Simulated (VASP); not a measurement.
# YIn (P4mm) in VASP: notebook

Runs on YIn. Level: PBEsol. Tasks: single point.

Everything below comes from runs of VASP 6.6.1. Logs are shortened: lines on timing, memory, paths and dates and some standing lists are left out, and cuts for length are marked.

## 1. The cell of the first run

Symmetry: P4mm, No. 99, tetragonal system. Conventional cell: a = 3.810 Å, b = 3.810 Å, c = 3.810 Å, α = 90.00°, β = 90.00°, γ = 90.00°. Y (site symmetry 4mm) has 8 In at 3.04 to 3.61 Å and 6 Y at 3.81 Å within 4.0 Å. Within 4.0 Å of In (site symmetry 4mm) lie 8 Y at 3.04 to 3.61 Å and 6 In at 3.81 Å.

## 2. Single point, PBEsol (all Y atoms moved -0.500 Å, as atom 1 along Cartesian [0 0 1])

File INCAR:

```
SYSTEM = YIn
ALGO     = Fast           ! electronic algorithm
EDIFF    = 1E-6           ! SCF threshold, eV
ENCUT    = 520            ! plane-wave cutoff, eV
GGA      = PS             ! functional
ISIF     = 2              ! what is computed and relaxed
ISMEAR   = 0              ! smearing method
LASPH    = .True.         ! aspherical terms in the spheres
LCHARG   = .False.        ! write CHGCAR
LREAL    = .False.        ! projectors in reciprocal space
LWAVE    = .False.        ! write WAVECAR
NBANDS   = 19             ! bands
NELM     = 60             ! most SCF steps
PREC     = Accurate       ! precision mode
SIGMA    = 0.15           ! smearing width, eV
```

File KPOINTS:

```
k-points
0
Gamma
  12 12 12
  0 0 0
```

File POSCAR:

```
YIn
1.0
    3.8100000000      0.0000000000      0.0000000000
    0.0000000000      3.8100000000      0.0000000000
    0.0000000000      0.0000000000      3.8100000000
Y In
1 1
Direct
    0.5000000000      0.5000000000      0.3687664042
    0.0000000000      0.0000000000      0.0000000000
```

Potentials or basis: VASP PAW PBE potentials, release 64 (Y_sv, In_d).

The run is started by

```bash
$ cat potpaw_PBE.64/Y_sv/POTCAR potpaw_PBE.64/In_d/POTCAR > POTCAR
$ mpirun -np 1 vasp_std > vasp.out
```

OUTCAR:

```text
SYSTEM = YIn
   EDIFF = 1E-6
   ENCUT = 520
   GGA = PS
   ISIF = 2
   ISMEAR = 0
   LASPH = .True.
   LREAL = .False.
   NELM = 60
   PREC = Accurate

 ion  position               nearest neighbor table
   1  0.500  0.500  0.369-   2 3.04   2 3.04   2 3.04   2 3.04   2 3.61   2 3.61   2 3.61   2 3.61

   2  0.000  0.000  0.000-   1 3.04   1 3.04   1 3.04   1 3.04   1 3.61   1 3.61   1 3.61   1 3.61

  LATTYP: Found a simple cubic cell.
 ALAT       =     3.8100000000

  Lattice vectors:

 A1 = (   3.8100000000,   0.0000000000,   0.0000000000)
 A2 = (   0.0000000000,   3.8100000000,   0.0000000000)
 A3 = (   0.0000000000,   0.0000000000,   3.8100000000)

Analysis of symmetry for initial positions (statically):
=====================================================================
 Subroutine PRICEL returns:
 Original cell was already a primitive cell.

 Routine SETGRP: Setting up the symmetry group for a
 simple cubic supercell.

 Subroutine GETGRP returns: Found  8 space group operations
 (whereof  8 operations were pure point group operations)
 out of a pool of 48 trial point group operations.

The static configuration has the point symmetry C_4v.

Analysis of symmetry for dynamics (positions and initial velocities):
=====================================================================
 Subroutine PRICEL returns:
 Original cell was already a primitive cell.

 Routine SETGRP: Setting up the symmetry group for a
 simple cubic supercell.

 Subroutine GETGRP returns: Found  8 space group operations
 (whereof  8 operations were pure point group operations)
 out of a pool of 48 trial point group operations.

The dynamic configuration has the point symmetry C_4v.

 Subroutine INISYM returns: Found  8 space group operations
 (whereof  8 operations are pure point group operations),
 and found     1 'primitive' translations

----------------------------------------------------------------------------------------

                                     Primitive cell

  volume of cell :      55.3063

  direct lattice vectors                    reciprocal lattice vectors
     3.810000000  0.000000000  0.000000000     0.262467192  0.000000000  0.000000000
     0.000000000  3.810000000  0.000000000     0.000000000  0.262467192  0.000000000
     0.000000000  0.000000000  3.810000000     0.000000000  0.000000000  0.262467192

  length of vectors
     3.810000000  3.810000000  3.810000000     0.262467192  0.262467192  0.262467192

  position of ions in fractional coordinates (direct lattice)
     0.500000000  0.500000000  0.368766404
     0.000000000  0.000000000  0.000000000

  ion indices of the primitive-cell ions
   primitive index   ion index
                 1           1
                 2           2

----------------------------------------------------------------------------------------

 KPOINTS: k-points

Automatic generation of k-mesh.
 Grid dimensions read from file:
 generate k-points for:   12   12   12

 Generating k-lattice:

  Cartesian coordinates                     Fractional coordinates (reciprocal lattice)
     0.021872266  0.000000000  0.000000000     0.083333333  0.000000000  0.000000000
     0.000000000  0.021872266  0.000000000     0.000000000  0.083333333  0.000000000
     0.000000000  0.000000000  0.021872266     0.000000000  0.000000000  0.083333333

  Length of vectors
     0.021872266  0.021872266  0.021872266

  Shift w.r.t. Gamma in fractional coordinates (k-lattice)
     0.000000000  0.000000000  0.000000000

 Subroutine IBZKPT returns following result:
 ===========================================

 Found    196 irreducible k-points:

 Following reciprocal coordinates:
            Coordinates               Weight
  0.000000  0.000000  0.000000      1.000000
  0.083333  0.000000  0.000000      4.000000
  0.000000  0.000000  0.083333      2.000000
  0.166667  0.000000  0.000000      4.000000
  0.000000  0.000000  0.166667      2.000000
  0.250000  0.000000  0.000000      4.000000
[... 16 lines left out ...]
  0.000000  0.333333  0.083333      8.000000
  0.083333  0.000000  0.333333      8.000000
 [... further k-points ...]
   k-points           NKPTS =    196   k-points in BZ     NKDIM =    196   number of bands    NBANDS=     19
   number of dos      NEDOS =    301   number of ions     NIONS =      2
   total plane-waves  NPLWV =  21952
   dimension x,y,z NGX =    28 NGY =   28 NGZ =   28
   dimension x,y,z NGXF=    56 NGYF=   56 NGZF=   56
   ions per type =               1   1
   NGX,Y,Z   is equivalent  to a cutoff of  12.22, 12.22, 12.22 a.u.
   NGXF,Y,Z  is equivalent  to a cutoff of  24.44, 24.44, 24.44 a.u.
 SYSTEM =  YIn
   PREC   = accura    normal or accurate (medium, high low for compatibility)
   ISTART =      0    job   : 0-new  1-cont  2-samecut
   ICHARG =      2    charge: 1-file 2-atom 10-const
   ISPIN  =      1    spin polarized calculation?
   LNONCOLLINEAR =      F non collinear calculations
   LSORBIT =      F    spin-orbit coupling
   LASPH  =      T    aspherical Exc in radial PAW
   ENCUT  =  520.0 eV  38.22 Ry    6.18 a.u.   7.08  7.08  7.08*2*pi/ulx,y,z
   NELM   =     60;   NELMIN=  2; NELMDL= -5     # of ELM steps
   EDIFF  = 0.1E-05   stopping-criterion for ELM
   LREAL  =      F    real-space projection
   EDIFFG = 0.1E-04   stopping-criterion for IOM
   NSW    =      0    number of steps for IOM
   IBRION =     -1    ionic relax: 0-MD 1-quasi-New 2-CG
   NFREE  =      0    steps in history (QN), initial steepest desc. (CG)
   ISIF   =      2    stress and relaxation
   ISYM   =      2    0-nonsym 1-usesym 2-fastsym
   POTIM  = 0.5000    time-step for ionic-motion
   TEBEG  =    0.0;   TEEND  =   0.0 temperature during run
   PSTRESS=    0.0 pullay stress
   NELECT =      24.0000    total number of electrons
   NUPDOWN=      -1.0000    fix difference up-down
   EMIN   =  10.00;   EMAX   =-10.00  energy-range for DOS
   EFERMI =   0.00;   METHOD = LEGACY
   ISMEAR =     0;   SIGMA  =   0.15  broadening in eV -4-tet -1-fermi 0-gaus
   EFERMI_NEDOS =   21; number of points for ismear=-14 and -15
   IALGO  =     68    algorithm
   IMIX   =      4    mixing-type and parameters
     AMIX     =   0.40;   BMIX     =  1.00
     AMIX_MAG =   1.60;   BMIX_MAG =  1.00
  volume/ion in A,a.u.               =      27.65       186.61
  Fermi-wavevector in a.u.,A,eV,Ry     =   1.239425  2.342174 20.900922  1.536174
  Thomas-Fermi vector in A             =   2.373909
   LORBIT       =      0    0 simple, 1 ext, 2 COOP (PROOUT), +10 PAW based schemes
   GGA     = PS    functional components
   LHFCALC =     F    Hartree Fock is set to
   AEXX    =    0.0000 exact exchange contribution
   IVDW    =     0    specifies the selected vdW correction
   LEPSILON=     F    determine dielectric tensor
   LRPA    =     F    only Hartree local field effects (RPA)
 non-spin polarized calculation
 RMM-DIIS sequential band-by-band and
 Gauss-broadening in eV      SIGMA  =   0.15
  energy-cutoff  :      520.00
  volume of cell :       55.31
 maximum number of plane-waves:      1504
   NGX = 15   NGY = 15   NGZ = 15

 number of electron      23.9999989 magnetization

 Free energy of the ion-electron system (eV)
  ---------------------------------------------------
  ext. energy  EPLUGINS =         0.00000000
  ---------------------------------------------------
  free energy    TOTEN  =       -10.55006005 eV

  energy without entropy =      -10.53776292  energy(sigma->0) =      -10.54391149

 E-fermi :   5.5165     XC(G=0): -10.1680

 val. band max:        5.5111343305   @ k =   0.0833   0.5000   0.1667
 cond. band min:       5.5292251415   @ k =   0.5000   0.4167   0.0833
 fundamental gap:      0.0180908111
 Fermi energy:         5.5164761240

 k-point     1 :       0.0000    0.0000    0.0000
  band No.  band energies     occupation
      1     -37.4396      2.00000
      2     -17.4047      2.00000
      3     -17.3929      2.00000
      4     -17.3929      2.00000
      5      -8.9002      2.00000
      6      -8.8845      2.00000
[... 11 lines left out ...]
     18       9.3698      0.00000
     19      11.2702      0.00000

 k-point     2 :       0.0833    0.0000    0.0000
  band No.  band energies     occupation
      1     -37.4388      2.00000
      2     -17.4071      2.00000
      3     -17.4027      2.00000
      4     -17.3921      2.00000
      5      -8.8944      2.00000
      6      -8.8820      2.00000
[... 11 lines left out ...]
     18       9.9352      0.00000
     19      11.6491      0.00000

 k-point     3 :       0.0000    0.0000    0.0833
  band No.  band energies     occupation
      1     -37.4389      2.00000
      2     -17.4173      2.00000
      3     -17.3919      2.00000
      4     -17.3919      2.00000
      5      -8.8995      2.00000
      6      -8.8771      2.00000
[... 11 lines left out ...]
     18       9.5268      0.00000
     19      11.9109      0.00000

 k-point     4 :       0.1667    0.0000    0.0000
  band No.  band energies     occupation
      1     -37.4368      2.00000
      2     -17.4429      2.00000
      3     -17.4001      2.00000
      4     -17.3899      2.00000
      5      -8.8888      2.00000
      6      -8.8648      2.00000
[... 11 lines left out ...]
     18      10.5699      0.00000
     19      12.1998      0.00000

 k-point     5 :       0.0000    0.0000    0.1667
  band No.  band energies     occupation
      1     -37.4369      2.00000
      2     -17.4516      2.00000
      3     -17.3894      2.00000
      4     -17.3894      2.00000
      5      -8.8973      2.00000
      6      -8.8571      2.00000
[... 11 lines left out ...]
     18      10.1537      0.00000
     19      12.8223      0.00000

 k-point     6 :       0.2500    0.0000    0.0000
  band No.  band energies     occupation
      1     -37.4341      2.00000
      2     -17.4919      2.00000
      3     -17.3958      2.00000
      4     -17.3869      2.00000
      5      -8.8874      2.00000
      6      -8.8510      2.00000
[... 11 lines left out ...]
     18      11.2704      0.00000
     19      12.4108      0.00000

 k-point     7 :       0.0000    0.0000    0.2500
  band No.  band energies     occupation
      1     -37.4343      2.00000
      2     -17.4979      2.00000
      3     -17.3860      2.00000
      4     -17.3860      2.00000
      5      -8.8945      2.00000
      6      -8.8442      2.00000
[... 11 lines left out ...]
     18      10.8762      0.00000
     19      13.3135      0.00000

 k-point     8 :       0.3333    0.0000    0.0000
  band No.  band energies     occupation
      1     -37.4314      2.00000
      2     -17.5404      2.00000
      3     -17.3914      2.00000
      4     -17.3839      2.00000
      5      -8.8865      2.00000
      6      -8.8512      2.00000
[... 256 lines left out ...]
 k-point    20 :       0.0000    0.2500    0.0833
  band No.  band energies     occupation
      1     -37.4334      2.00000
      2     -17.4905      2.00000
      3     -17.4078      2.00000
      4     -17.3858      2.00000
      5      -8.8824      2.00000
      6      -8.8516      2.00000
[... 11 lines left out ...]
     18      11.4454      0.00000
     19      12.7217      0.00000

 k-point    21 :       0.0833    0.0000    0.2500
  band No.  band energies     occupation
      1     -37.4336      2.00000
      2     -17.4963      2.00000
      3     -17.3987      2.00000
      4     -17.3850      2.00000
      5      -8.8883      2.00000
      6      -8.8464      2.00000
[... 11 lines left out ...]
     18      11.1293      0.00000
     19      13.3907      0.00000

 k-point    22 :       0.3333    0.0833    0.0000
  band No.  band energies     occupation
      1     -37.4307      2.00000
      2     -17.5387      2.00000
      3     -17.3964      2.00000
      4     -17.3903      2.00000
      5      -8.8808      2.00000
      6      -8.8543      2.00000
[... 11 lines left out ...]
     18      11.6255      0.00000
     19      12.8736      0.00000

 k-point    23 :       0.0000    0.3333    0.0833
  band No.  band energies     occupation
      1     -37.4307      2.00000
      2     -17.5387      2.00000
      3     -17.4033      2.00000
      4     -17.3827      2.00000
      5      -8.8812      2.00000
      6      -8.8521      2.00000
[... 11 lines left out ...]
     18      12.3088      0.00000
     19      12.3663      0.00000

 k-point    24 :       0.0833    0.0000    0.3333
  band No.  band energies     occupation
      1     -37.4310      2.00000
      2     -17.5418      2.00000
      3     -17.3951      2.00000
      4     -17.3815      2.00000
      5      -8.8855      2.00000
      6      -8.8457      2.00000
[... 11 lines left out ...]
     18      11.8277      0.00000
     19      12.7875      0.00000

 [... further k-points ...]

------------------------ aborting loop because EDIFF is reached ----------------------------------------

  FORCE on cell =-STRESS in cart. coord.  units (eV):
  Direction    XX          YY          ZZ          XY          YZ          ZX
  --------------------------------------------------------------------------------------
  -------------------------------------------------------------------------------------
  Total       -0.1418527     -0.1418527     -1.0351608      0.0000000     -0.0000000      0.0000000
  in kB       -4.1093507     -4.1093507    -29.9877227      0.0000000     -0.0000000      0.0000000
  external PRESSURE =     -12.7354747 kB  Pullay stress =       0.0000000 kB

 VOLUME and BASIS-vectors are now :
 -----------------------------------------------------------------------------
  energy-cutoff  :      520.00
  volume of cell :       55.31
      direct lattice vectors                 reciprocal lattice vectors
     3.810000000  0.000000000  0.000000000     0.262467192  0.000000000  0.000000000
     0.000000000  3.810000000  0.000000000     0.000000000  0.262467192  0.000000000
     0.000000000  0.000000000  3.810000000     0.000000000  0.000000000  0.262467192

 POSITION                                       TOTAL-FORCE (eV/Angst)
 -----------------------------------------------------------------------------------
      1.90500      1.90500      1.40500         0.000000      0.000000      1.272070
      0.00000      0.00000      0.00000         0.000000     -0.000000     -1.272070
 -----------------------------------------------------------------------------------
    total drift:                                0.000000      0.000000      0.000339

  FREE ENERGIE OF THE ION-ELECTRON SYSTEM (eV)
  ---------------------------------------------------
  free  energy   TOTEN  =       -10.5500600519 eV

  energy  without entropy=      -10.5377629192  energy(sigma->0) =      -10.54391149
```

Run time: 9.8 min. Hardware: 1 thread of Oxide Virtual Turin-like, shared host; peak memory 0.31 GiB.

Results:

| Item | Value |
| --- | --- |
| Free energy | -10.5501 eV |
| Pressure | -1.3 GPa |
| Largest force | 1.272 eV/Å |
| Band gap on the k mesh | zero (bands 12 and 13 overlap by 1.76 eV) |

Forces in eV/Å, atoms in the order of the input:
```
Y    0.000  0.000  1.272
In   0.000  0.000 -1.272
```

Stress tensor (GPa, compression positive):
```
-0.41  0.00  0.00
 0.00 -0.41  0.00
 0.00  0.00 -3.00
```

Caveat: the cell differs from its parent crystal (all Y atoms moved -0.500 Å, as atom 1 along Cartesian [0 0 1]); the PAW data sets were made with another functional, which shifts forces and pressure a little; spin-orbit coupling is left out, which moves the levels of the heavy elements.

## 3. Single point, PBEsol (all Y atoms moved +0.375 Å, as atom 1 along Cartesian [0 0 1])

File INCAR:

```
SYSTEM = YIn
  PREC = Accurate
  ENCUT = 520
  EDIFF = 1E-6
  ISMEAR = 0
  SIGMA = 0.15
  LREAL = .False.
  LASPH = .True.
  NELM = 100
  ALGO = Fast
  ISIF = 2
  LWAVE = .False.
  LCHARG = .True.
  GGA = PS
  LELF = .True.
  LVHAR = .True.
  NBANDS = 19
```

File KPOINTS:

```
regular mesh
0
Gamma
  12 12 12
  0 0 0
```

POSCAR: that of step 2 with these lines changed.

```diff
@@ -8,3 +8,3 @@
 Direct
-    0.5000000000      0.5000000000      0.3687664042
+    0.5000000000      0.5000000000      0.5984251969
     0.0000000000      0.0000000000      0.0000000000
```

Potentials or basis: VASP PAW PBE potentials, release 64 (Y_sv, In_d).

The run is started by

```bash
$ cat potpaw_PBE.64/Y_sv/POTCAR potpaw_PBE.64/In_d/POTCAR > POTCAR
$ mpirun -np 1 vasp_std > vasp.out
```

It took 5.8 min on 1 thread of Oxide Virtual Turin-like, shared host; peak memory 0.31 GiB.

It converged, with:

```yaml
Free_energy: -10.6879 eV
Pressure: -2.7 GPa
Largest_force: 0.934 eV/Å
Band_gap_on_the_k_mesh: zero (bands 12 and 13 overlap by 1.99 eV)
```

Forces on the atoms (eV/Å):
```
Y    0.000  0.000 -0.934
In   0.000  0.000  0.934
```

Stress tensor (GPa, compression positive):
```
-2.21  0.00  0.00
 0.00 -2.21  0.00
 0.00  0.00 -3.54
```

Levels at points of the mesh, in eV from the Fermi level:
| k point | band 10 | band 11 | band 12 | band 13 | band 14 | band 15 |
| --- | --- | --- | --- | --- | --- | --- |
| (0.00, 0.00, 0.00) | -7.88 | -0.56 | -0.31 | 2.57 | 2.57 | 3.25 |
| (0.50, 0.00, 0.00) | -5.67 | -3.98 | 0.15 | 0.52 | 0.86 | 3.41 |
| (0.00, 0.00, 0.50) | -5.79 | -3.89 | 0.12 | 0.66 | 0.66 | 3.32 |
| (0.50, 0.50, 0.00) | -5.25 | -1.47 | -1.47 | -0.40 | 2.05 | 2.05 |
| (0.00, 0.50, 0.50) | -5.09 | -1.64 | -1.51 | -0.20 | 1.76 | 2.10 |
| (0.50, 0.50, 0.50) | -3.32 | -2.31 | -2.31 | -1.73 | 3.32 | 3.32 |

Caveat: the cell differs from its parent crystal (all Y atoms moved +0.375 Å, as atom 1 along Cartesian [0 0 1]); the PAW data sets were made with another functional, which shifts forces and pressure a little; spin-orbit coupling is left out, which moves the levels of the heavy elements.

(Part 1 of 2 ends here.)

The gap in the log of VASP goes by the Fermi energy; the results here count the filled bands.